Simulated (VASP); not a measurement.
# Lattice of LaSbTe, functional by functional

Which functional gives which lattice for LaSbTe? The starting structure is a computed structure from the Materials Project. The first relaxation on each setting starts from this cell expanded by 3 % in volume.

Calculated with VASP 6.6.1; Kohn-Sham DFT with plane waves and PAW; PBEsol, LDA, PBE, PBEsol + D3(BJ), r2SCAN, r2SCAN + rVV10, rev-vdW-DF2 and PBE + D3(BJ).

## (1) The structure

It takes space group P4/nmm (No. 129, tetragonal). The conventional cell has a = 4.410 Å, b = 4.410 Å, c = 9.740 Å, α = 90.00°, β = 90.00°, γ = 90.00°. La has 5 Te at 3.25 to 3.41 Å and 4 Sb at 3.49 Å nearest. Te has 5 La at 3.25 to 3.41 Å nearest. Nearest to Sb lie 4 Sb at 3.12 Å and 4 La at 3.49 Å. Farther neighbours and most contacts between anions are not listed.

Coordinates:

```
La Te Sb
1.0
     4.40987    0.00000    0.00000
     0.00000    4.40987    0.00000
     0.00000    0.00000    9.73998
La Te Sb
2 2 2
Direct
  0.50000 0.00000 0.27768
  0.00000 0.50000 0.72232
  0.50000 0.00000 0.62747
  0.00000 0.50000 0.37253
  0.50000 0.50000 0.00000
  0.00000 0.00000 0.00000
```

## (2) Relaxation with PBEsol

PBEsol restores the gradient expansion of exchange and is tuned for the cells of solids. This run starts from the cell of an earlier relaxation, which isn't shown; the restart sets up the plane waves anew.

Input file INCAR:

```
SYSTEM = LaSbTe
PREC = Accurate
ENCUT = 450
EDIFF = 1E-06
NELM = 100
ISMEAR = 0
SIGMA = 0.05
LREAL = .FALSE.
ALGO = Normal
GGA = PS
NBANDS = 28
LASPH = .TRUE.
LORBIT = 11
LWAVE = .FALSE.
LCHARG = .FALSE.
KPAR = 8
IBRION = 2
NSW = 50
ISIF = 3
EDIFFG = -0.006
```

Input file POSCAR:

```
LaSbTe
1.0
    4.3582327645      0.0000000000      0.0000000000
    0.0000000000      4.3582327645      0.0000000000
    0.0000000000      0.0000000000      9.4829541093
La Te Sb
2 2 2
Direct
    0.5000000000      0.0000000000      0.2776689472
    0.0000000000      0.5000000000      0.7223310528
    0.5000000000      0.0000000000      0.6280598217
    0.0000000000      0.5000000000      0.3719401783
    0.5000000000      0.5000000000      0.0000000000
    0.0000000000      0.0000000000      0.0000000000
```

Input file KPOINTS:

```
Automatic mesh
0
Gamma
6 6 4
0 0 0
```

The projector-augmented-wave data sets are La, Te and Sb (PBE family, release 64).

Command:

```sh
mpirun -np 8 vasp_std
```

What it wrote:

```text
[banner, memory and clock lines left out]
running    8 mpi-ranks, on    1 nodes
 distrk:  each k-point on    1 cores,    8 groups
 distr:  one band on    1 cores,    1 groups

 POSCAR found type information on POSCAR LaTeSb
 POSCAR found :  3 types and       6 ions
|                                                                             |
|           W    W    AA    RRRRR   N    N  II  N    N   GGGG   !!!           |
|           W    W   A  A   R    R  NN   N  II  NN   N  G    G  !!!           |
|           W    W  A    A  R    R  N N  N  II  N N  N  G       !!!           |
|           W WW W  AAAAAA  RRRRR   N  N N  II  N  N N  G  GGG   !            |
|           WW  WW  A    A  R   R   N   NN  II  N   NN  G    G                |
|           W    W  A    A  R    R  N    N  II  N    N   GGGG   !!!           |
|                                                                             |
|     For optimal performance we recommend to set                             |
|       NCORE = 2 up to number-of-cores-per-socket                            |
|     NCORE specifies how many cores store one orbital (NPAR=cpu/NCORE).      |
|     This setting can greatly improve the performance of VASP for DFT.       |
|     The default, NCORE=1 might be grossly inefficient on modern             |
|     multi-core architectures or massively parallel machines. Do your        |
|     Unfortunately you need to use the default for GW and RPA                |
|     calculations (for HF NCORE is supported but not extensively tested      |
|     yet).                                                                   |
|                                                                             |

|                                                                             |
|               ----> ADVICE to this user running VASP <----                  |
|                                                                             |
|     You enforced a specific xc type in the INCAR file but a different       |
|     [... a line on the potential file left out ...]
|     I HOPE YOU KNOW WHAT YOU ARE DOING!                                     |
|                                                                             |

 LDA part: xc-table for (Slater+PW92), standard interpolation
 POSCAR, INCAR and KPOINTS ok, starting setup
 FFT: planning ... GRIDC
 FFT: planning ... GRID_SOFT
 FFT: planning ... GRID
 WAVECAR not read
 entering main loop
       N       E                     dE             d eps       ncg     rms          rms(c)
DAV:   1     0.418918778050E+03    0.41892E+03   -0.14182E+04  1680   0.160E+03
DAV:   2     0.522948342866E+02   -0.36662E+03   -0.35787E+03  2384   0.321E+02
DAV:   3    -0.276780602564E+02   -0.79973E+02   -0.78073E+02  2668   0.166E+02
DAV:   4    -0.343941249366E+02   -0.67161E+01   -0.66668E+01  3128   0.529E+01
DAV:   5    -0.349119509382E+02   -0.51783E+00   -0.51727E+00  2848   0.123E+01    0.649E+00
DAV:   6    -0.347167190990E+02    0.19523E+00   -0.18030E+00  3184   0.882E+00    0.376E+00
DAV:   7    -0.346732076927E+02    0.43511E-01   -0.46115E-01  2744   0.355E+00    0.959E-01
DAV:   8    -0.346742366049E+02   -0.10289E-02   -0.60795E-02  3032   0.185E+00    0.566E-01
DAV:   9    -0.346744743425E+02   -0.23774E-03   -0.90989E-03  2928   0.548E-01    0.173E-01
DAV:  10    -0.346748206663E+02   -0.34632E-03   -0.16205E-03  3072   0.253E-01    0.706E-02
DAV:  11    -0.346749054220E+02   -0.84756E-04   -0.26887E-04  3272   0.965E-02    0.447E-02
DAV:  12    -0.346749926168E+02   -0.87195E-04   -0.29618E-04  2880   0.914E-02    0.154E-02
DAV:  13    -0.346750053306E+02   -0.12714E-04   -0.69962E-05  3312   0.408E-02    0.129E-02
DAV:  14    -0.346750106498E+02   -0.53192E-05   -0.27095E-05  3128   0.300E-02    0.572E-03
DAV:  15    -0.346750113413E+02   -0.69147E-06   -0.88393E-06  2768   0.145E-02
   1 F= -.34675011E+02 E0= -.34674530E+02  d E =-.346750E+02
 curvature:   0.00 expect dE= 0.000E+00 dE for cont linesearch  0.000E+00
 trial: gam= 0.00000 g(F)=  0.326E-05 g(S)=  0.936E-06 ort = 0.000E+00 (trialstep = 0.100E+01)
 search vector abs. value=  0.420E-05
 reached required accuracy - stopping structural energy minimisation
```

Elapsed: 16 s, on 8 MPI ranks of Intel Xeon 6975P-C (Granite Rapids), shared host; peak memory 2.9 GiB.

Lines that name or quote the potential files are left out of all logs, and their timing lines are given in words.

Parts of OUTCAR (step 2):

```text
ion  position               nearest neighbor table
   1  0.500  0.000  0.278-   4 3.21   4 3.21   4 3.21   4 3.21   3 3.32   5 3.42   6 3.42   6 3.42
                             5 3.42
   2  0.000  0.500  0.722-   3 3.21   3 3.21   3 3.21   3 3.21   4 3.32   6 3.42   6 3.42   5 3.42
                             5 3.42
   3  0.500  0.000  0.628-   2 3.21   2 3.21   2 3.21   2 3.21   1 3.32
   4  0.000  0.500  0.372-   1 3.21   1 3.21   1 3.21   1 3.21   2 3.32
   5  0.500  0.500  0.000-   6 3.08   6 3.08   6 3.08   6 3.08   2 3.42   2 3.42   1 3.42   1 3.42

  LATTYP: Found a simple tetragonal cell.
 ALAT       =     4.3582327645
 C/A-ratio  =     2.1758714189

 Subroutine GETGRP returns: Found 16 space group operations
 (whereof  8 operations were pure point group operations)

The static configuration has the point symmetry D_2d.
 The point group associated with its full space group is D_4h.

 Found     30 irreducible k-points:

   k-points           NKPTS =     30   k-points in BZ     NKDIM =     30   number of bands    NBANDS=     28

   dimension x,y,z NGX =    30 NGY =   30 NGZ =   70
   dimension x,y,z NGXF=    60 NGYF=   60 NGZF=  140

   ENCUT  =  450.0 eV  33.07 Ry    5.75 a.u.   7.54  7.54 16.40*2*pi/ulx,y,z

   NELECT =      44.0000    total number of electrons

 k-points in reciprocal lattice and weights: Automatic mesh
   0.00000000  0.00000000  0.00000000       0.007
   0.16666667  0.00000000  0.00000000       0.028
   0.33333333  0.00000000  0.00000000       0.028
   0.50000000  0.00000000  0.00000000       0.014
   0.16666667  0.16666667  0.00000000       0.028
   0.33333333  0.16666667  0.00000000       0.056
   0.50000000  0.16666667  0.00000000       0.028
   0.33333333  0.33333333  0.00000000       0.028
   0.50000000  0.33333333  0.00000000       0.028
[...]
0.50000000  0.33333333  0.50000000       0.028
   0.50000000  0.50000000  0.50000000       0.007

 average (electrostatic) potential at core
       1 -96.0395       2 -96.0395       3 -85.6894       4 -85.6894       5 -84.4715
       6 -84.4715

 E-fermi :   7.7108

 k-point     1 :       0.0000    0.0000    0.0000
  band No.  band energies     occupation
    ...
     17       5.9279      2.00000
     18       5.9279      2.00000
     19       6.7877      2.00000
     20       7.1729      2.00000
     21       7.1729      2.00000
     22       7.7801      0.05001
     23       7.8604      0.00002
     24       9.3335      0.00000
     25       9.6406      0.00000
     26       9.7806      0.00000
    ...

 k-point     2 :       0.1667    0.0000    0.0000
  band No.  band energies     occupation
    ...
     17       5.7366      2.00000
     18       5.7752      2.00000
     19       6.0940      2.00000
     20       6.6750      2.00000
     21       7.1623      2.00000
     22       7.7775      0.05921
     23       8.5321      0.00000
     24       9.2755      0.00000
     25       9.4829      0.00000
     26       9.4964      0.00000
    ...

 k-point     3 :       0.3333    0.0000    0.0000
  band No.  band energies     occupation
    ...
     18       5.7280      2.00000
     19       5.9234      2.00000
     20       6.3768      2.00000
     21       6.9490      2.00000
     22       7.3482      2.00000
     23       8.3049      0.00000
     24       8.8378      0.00000
     25       9.4998      0.00000
     26       9.5698      0.00000
     27       9.8066      0.00000
    ...

  Total        0.0024197      0.0024197     -0.0102346      0.0000000      0.0000000     -0.0000000
  in kB        0.0215231      0.0215231     -0.0910367      0.0000000      0.0000000     -0.0000000
  external PRESSURE =      -0.0159968 kB  Pullay stress =       0.0000000 kB

  energy-cutoff  :      450.00
  volume of cell :      180.12
      direct lattice vectors                 reciprocal lattice vectors
     4.358232765  0.000000000  0.000000000     0.229450801  0.000000000  0.000000000
     0.000000000  4.358232765  0.000000000     0.000000000  0.229450801  0.000000000
     0.000000000  0.000000000  9.482954109     0.000000000  0.000000000  0.105452372

 POSITION                                       TOTAL-FORCE (eV/Angst)
 -----------------------------------------------------------------------------------
      2.17912      0.00000      2.63312        -0.000000      0.000000     -0.005566
      0.00000      2.17912      6.84983         0.000000      0.000000      0.005566
      2.17912      0.00000      5.95586         0.000000      0.000000      0.001673
      0.00000      2.17912      3.52709         0.000000     -0.000000     -0.001673
      2.17912      2.17912      0.00000         0.000000     -0.000000      0.000000
      0.00000      0.00000      0.00000         0.000000      0.000000      0.000000
 -----------------------------------------------------------------------------------
    total drift:                                0.000000      0.000000      0.000000

  FREE ENERGIE OF THE ION-ELECTRON SYSTEM (eV)
  ---------------------------------------------------
  free  energy   TOTEN  =       -34.6750113413 eV

  energy  without entropy=      -34.6740491451  energy(sigma->0) =      -34.67453024

 reached required accuracy - stopping structural energy minimisation

 total charge
# of ion       s       p       d       f       tot
--------------------------------------------------
    1        2.026   5.630   0.706   0.153   8.515
    2        2.026   5.630   0.706   0.153   8.515
    3        1.352   2.106   0.018   0.000   3.476
    4        1.352   2.106   0.018   0.000   3.476
    5        1.177   1.222   0.030   0.000   2.429
    6        1.177   1.222   0.030   0.000   2.429
--------------------------------------------------
tot          9.110  17.916   1.509   0.306  28.841

[... 3 further parts left out ...]
```

The run shows no gap at this level; if that holds and bands cross the Fermi level widely, this k-mesh is coarse for it. The PAW data sets were made with PBE, which is usual practice but a small mismatch for other functionals. The run keeps the 16 symmetry operations of its start, so it cannot find a distortion of lower symmetry.

With PBEsol the relaxed cell holds 30.020 Å³ an atom, -4.91 % against the starting cell, with a = 4.358 Å and c = 9.483 Å.

## (3) Relaxation with LDA

LDA, the lowest rung, knows the local density alone. This run starts from the cell of an earlier relaxation, which isn't shown; the restart sets up the plane waves anew.

INCAR, as its differences from that of step 2:

```diff
@@ -9,3 +9,3 @@
 ALGO = Normal
-GGA = PS
+GGA = CA
 NBANDS = 28
```

Input file POSCAR:

```
LaSbTe
1.0
    4.3299767200      0.0000000000      0.0000000000
    0.0000000000      4.3299767200      0.0000000000
    0.0000000000      0.0000000000      9.3938430142
La Te Sb
2 2 2
Direct
    0.5000000000      0.0000000000      0.2777898469
    0.0000000000      0.5000000000      0.7222101531
    0.5000000000      0.0000000000      0.6284126661
    0.0000000000      0.5000000000      0.3715873339
    0.5000000000      0.5000000000      0.0000000000
    0.0000000000      0.0000000000      0.0000000000
```

KPOINTS is that of step 2.

The projector-augmented-wave data sets are La, Te and Sb (LDA family, release 64).

Command:

```sh
mpirun -np 8 vasp_std
```

What it wrote:

```text
[banner, memory and clock lines left out]
running    8 mpi-ranks, on    1 nodes
[...]
[... a notice as in an earlier step ...]

 LDA part: xc-table for (Slater(with rela. corr.)+CA(PZ))
 , standard interpolation
 POSCAR, INCAR and KPOINTS ok, starting setup
[...]
entering main loop
       N       E                     dE             d eps       ncg     rms          rms(c)
DAV:   1     0.411322396681E+03    0.41132E+03   -0.14250E+04  1680   0.163E+03
DAV:   2     0.470962222743E+02   -0.36423E+03   -0.35563E+03  2344   0.321E+02
DAV:   3    -0.293495682427E+02   -0.76446E+02   -0.74500E+02  2628   0.163E+02
DAV:   4    -0.360965721692E+02   -0.67470E+01   -0.67036E+01  3088   0.517E+01
[...]
DAV:  11    -0.362920689571E+02   -0.14869E-04   -0.15633E-04  2992   0.645E-02    0.289E-02
DAV:  12    -0.362920714189E+02   -0.24618E-05   -0.25730E-05  3088   0.449E-02    0.669E-03
DAV:  13    -0.362920712936E+02    0.12529E-06   -0.25147E-06  2144   0.135E-02
   1 F= -.36292071E+02 E0= -.36291547E+02  d E =-.362921E+02
[...]
reached required accuracy - stopping structural energy minimisation
```

It took 12 s on 8 MPI ranks; peak memory 2.5 GiB.

From OUTCAR (step 3):

```text
  Total        0.0165950      0.0165950      0.0359210      0.0000000      0.0000000     -0.0000000
  in kB        0.1509641      0.1509641      0.3267714      0.0000000      0.0000000     -0.0000000
  external PRESSURE =       0.2095665 kB  Pullay stress =       0.0000000 kB

 POSITION                                       TOTAL-FORCE (eV/Angst)
 -----------------------------------------------------------------------------------
      2.16499      0.00000      2.60951        -0.000000     -0.000000     -0.002125
      0.00000      2.16499      6.78433         0.000000      0.000000      0.002125
      2.16499      0.00000      5.90321         0.000000      0.000000      0.001537
      0.00000      2.16499      3.49063         0.000000     -0.000000     -0.001537
      2.16499      2.16499      0.00000        -0.000000      0.000000      0.000000
      0.00000      0.00000      0.00000         0.000000     -0.000000      0.000000
 -----------------------------------------------------------------------------------
    total drift:                                0.000000      0.000000      0.000000

  FREE ENERGIE OF THE ION-ELECTRON SYSTEM (eV)
  ---------------------------------------------------
  free  energy   TOTEN  =       -36.2920712936 eV

  energy  without entropy=      -36.2910229145  energy(sigma->0) =      -36.29154710

[... 2 parts as in an earlier step ...]

[... 2 further parts left out ...]
[key lines of the parts left out:]
E-fermi :   7.9648
```

With LDA the relaxed cell holds 29.354 Å³ an atom, -7.02 % against the starting cell, with a = 4.330 Å and c = 9.394 Å. That is -2.22 % from PBEsol.

## (4) Relaxation with PBE

PBE, the usual starting point, adds the gradient of the density. This run starts from the cell of an earlier relaxation, which isn't shown; the restart sets up the plane waves anew.

INCAR, as its differences from that of step 3:

```diff
@@ -9,3 +9,3 @@
 ALGO = Normal
-GGA = CA
+GGA = PE
 NBANDS = 28
```

Input file POSCAR:

```
LaSbTe
1.0
    4.4189440561      0.0000000000      0.0000000000
    0.0000000000      4.4189440561      0.0000000000
    0.0000000000      0.0000000000      9.6713372914
La Te Sb
2 2 2
Direct
    0.5000000000      0.0000000000      0.2779082856
    0.0000000000      0.5000000000      0.7220917144
    0.5000000000      0.0000000000      0.6278837806
    0.0000000000      0.5000000000      0.3721162194
    0.5000000000      0.5000000000      0.0000000000
    0.0000000000      0.0000000000      0.0000000000
```

KPOINTS is that of step 3.

Potentials, in the order of the species: La, Te and Sb (PBE family, release 64).

Command:

```sh
mpirun -np 8 vasp_std
```

What it wrote:

```text
[banner, memory and clock lines left out]
running    8 mpi-ranks, on    1 nodes
[...]
[... a notice as in an earlier step ...]

 LDA part: xc-table for (Slater+PW92), standard interpolation
 POSCAR, INCAR and KPOINTS ok, starting setup
[...]
entering main loop
       N       E                     dE             d eps       ncg     rms          rms(c)
DAV:   1     0.415540572095E+03    0.41554E+03   -0.14075E+04  1680   0.156E+03
DAV:   2     0.520025153705E+02   -0.36354E+03   -0.35533E+03  2384   0.316E+02
DAV:   3    -0.249111001470E+02   -0.76914E+02   -0.74819E+02  2620   0.162E+02
DAV:   4    -0.315754502361E+02   -0.66644E+01   -0.65677E+01  3088   0.517E+01
[...]
DAV:  11    -0.320499101668E+02   -0.42577E-04   -0.26375E-04  2928   0.100E-01    0.542E-02
DAV:  12    -0.320499279613E+02   -0.17794E-04   -0.74551E-05  2888   0.503E-02    0.469E-02
DAV:  13    -0.320499269798E+02    0.98153E-06   -0.87370E-06  2632   0.214E-02
   1 F= -.32049927E+02 E0= -.32049516E+02  d E =-.320499E+02
[...]
reached required accuracy - stopping structural energy minimisation
```

It took 15 s on 8 MPI ranks; peak memory 2.9 GiB.

From OUTCAR (step 4):

```text
  Total        0.0061009      0.0061009      0.0104199      0.0000000      0.0000000      0.0000000
  in kB        0.0517586      0.0517586      0.0883997      0.0000000      0.0000000      0.0000000
  external PRESSURE =       0.0639723 kB  Pullay stress =       0.0000000 kB

 POSITION                                       TOTAL-FORCE (eV/Angst)
 -----------------------------------------------------------------------------------
      2.20947      0.00000      2.68774         0.000000     -0.000000     -0.002295
      0.00000      2.20947      6.98359        -0.000000     -0.000000      0.002295
      2.20947      0.00000      6.07248        -0.000000     -0.000000      0.002021
      0.00000      2.20947      3.59886        -0.000000     -0.000000     -0.002021
      2.20947      2.20947      0.00000         0.000000      0.000000      0.000000
      0.00000      0.00000      0.00000         0.000000     -0.000000      0.000000
 -----------------------------------------------------------------------------------
    total drift:                                0.000000     -0.000000      0.000000

  FREE ENERGIE OF THE ION-ELECTRON SYSTEM (eV)
  ---------------------------------------------------
  free  energy   TOTEN  =       -32.0499269798 eV

  energy  without entropy=      -32.0491050501  energy(sigma->0) =      -32.04951601

[... 2 parts as in an earlier step ...]

[... 2 further parts left out ...]
[key lines of the parts left out:]
E-fermi :   7.2673
```

With PBE the relaxed cell holds 31.475 Å³ an atom, -0.30 % against the starting cell, with a = 4.419 Å and c = 9.671 Å. That is +4.85 % from PBEsol.

[end of part 1 of 3]

[Lines on the potential files, build, host, timing and source positions are cut from VASP's logs without a mark.]

[Logs are printed without paths, hosts, clocks, repeated set-up lines and the standing remarks that a program may print on its own settings, such as how far it seeks lower states.]

[Hosts, paths, dates, database ids (printed as entryN), source tags and the programs' standing remarks are cut or masked in the printed files.]
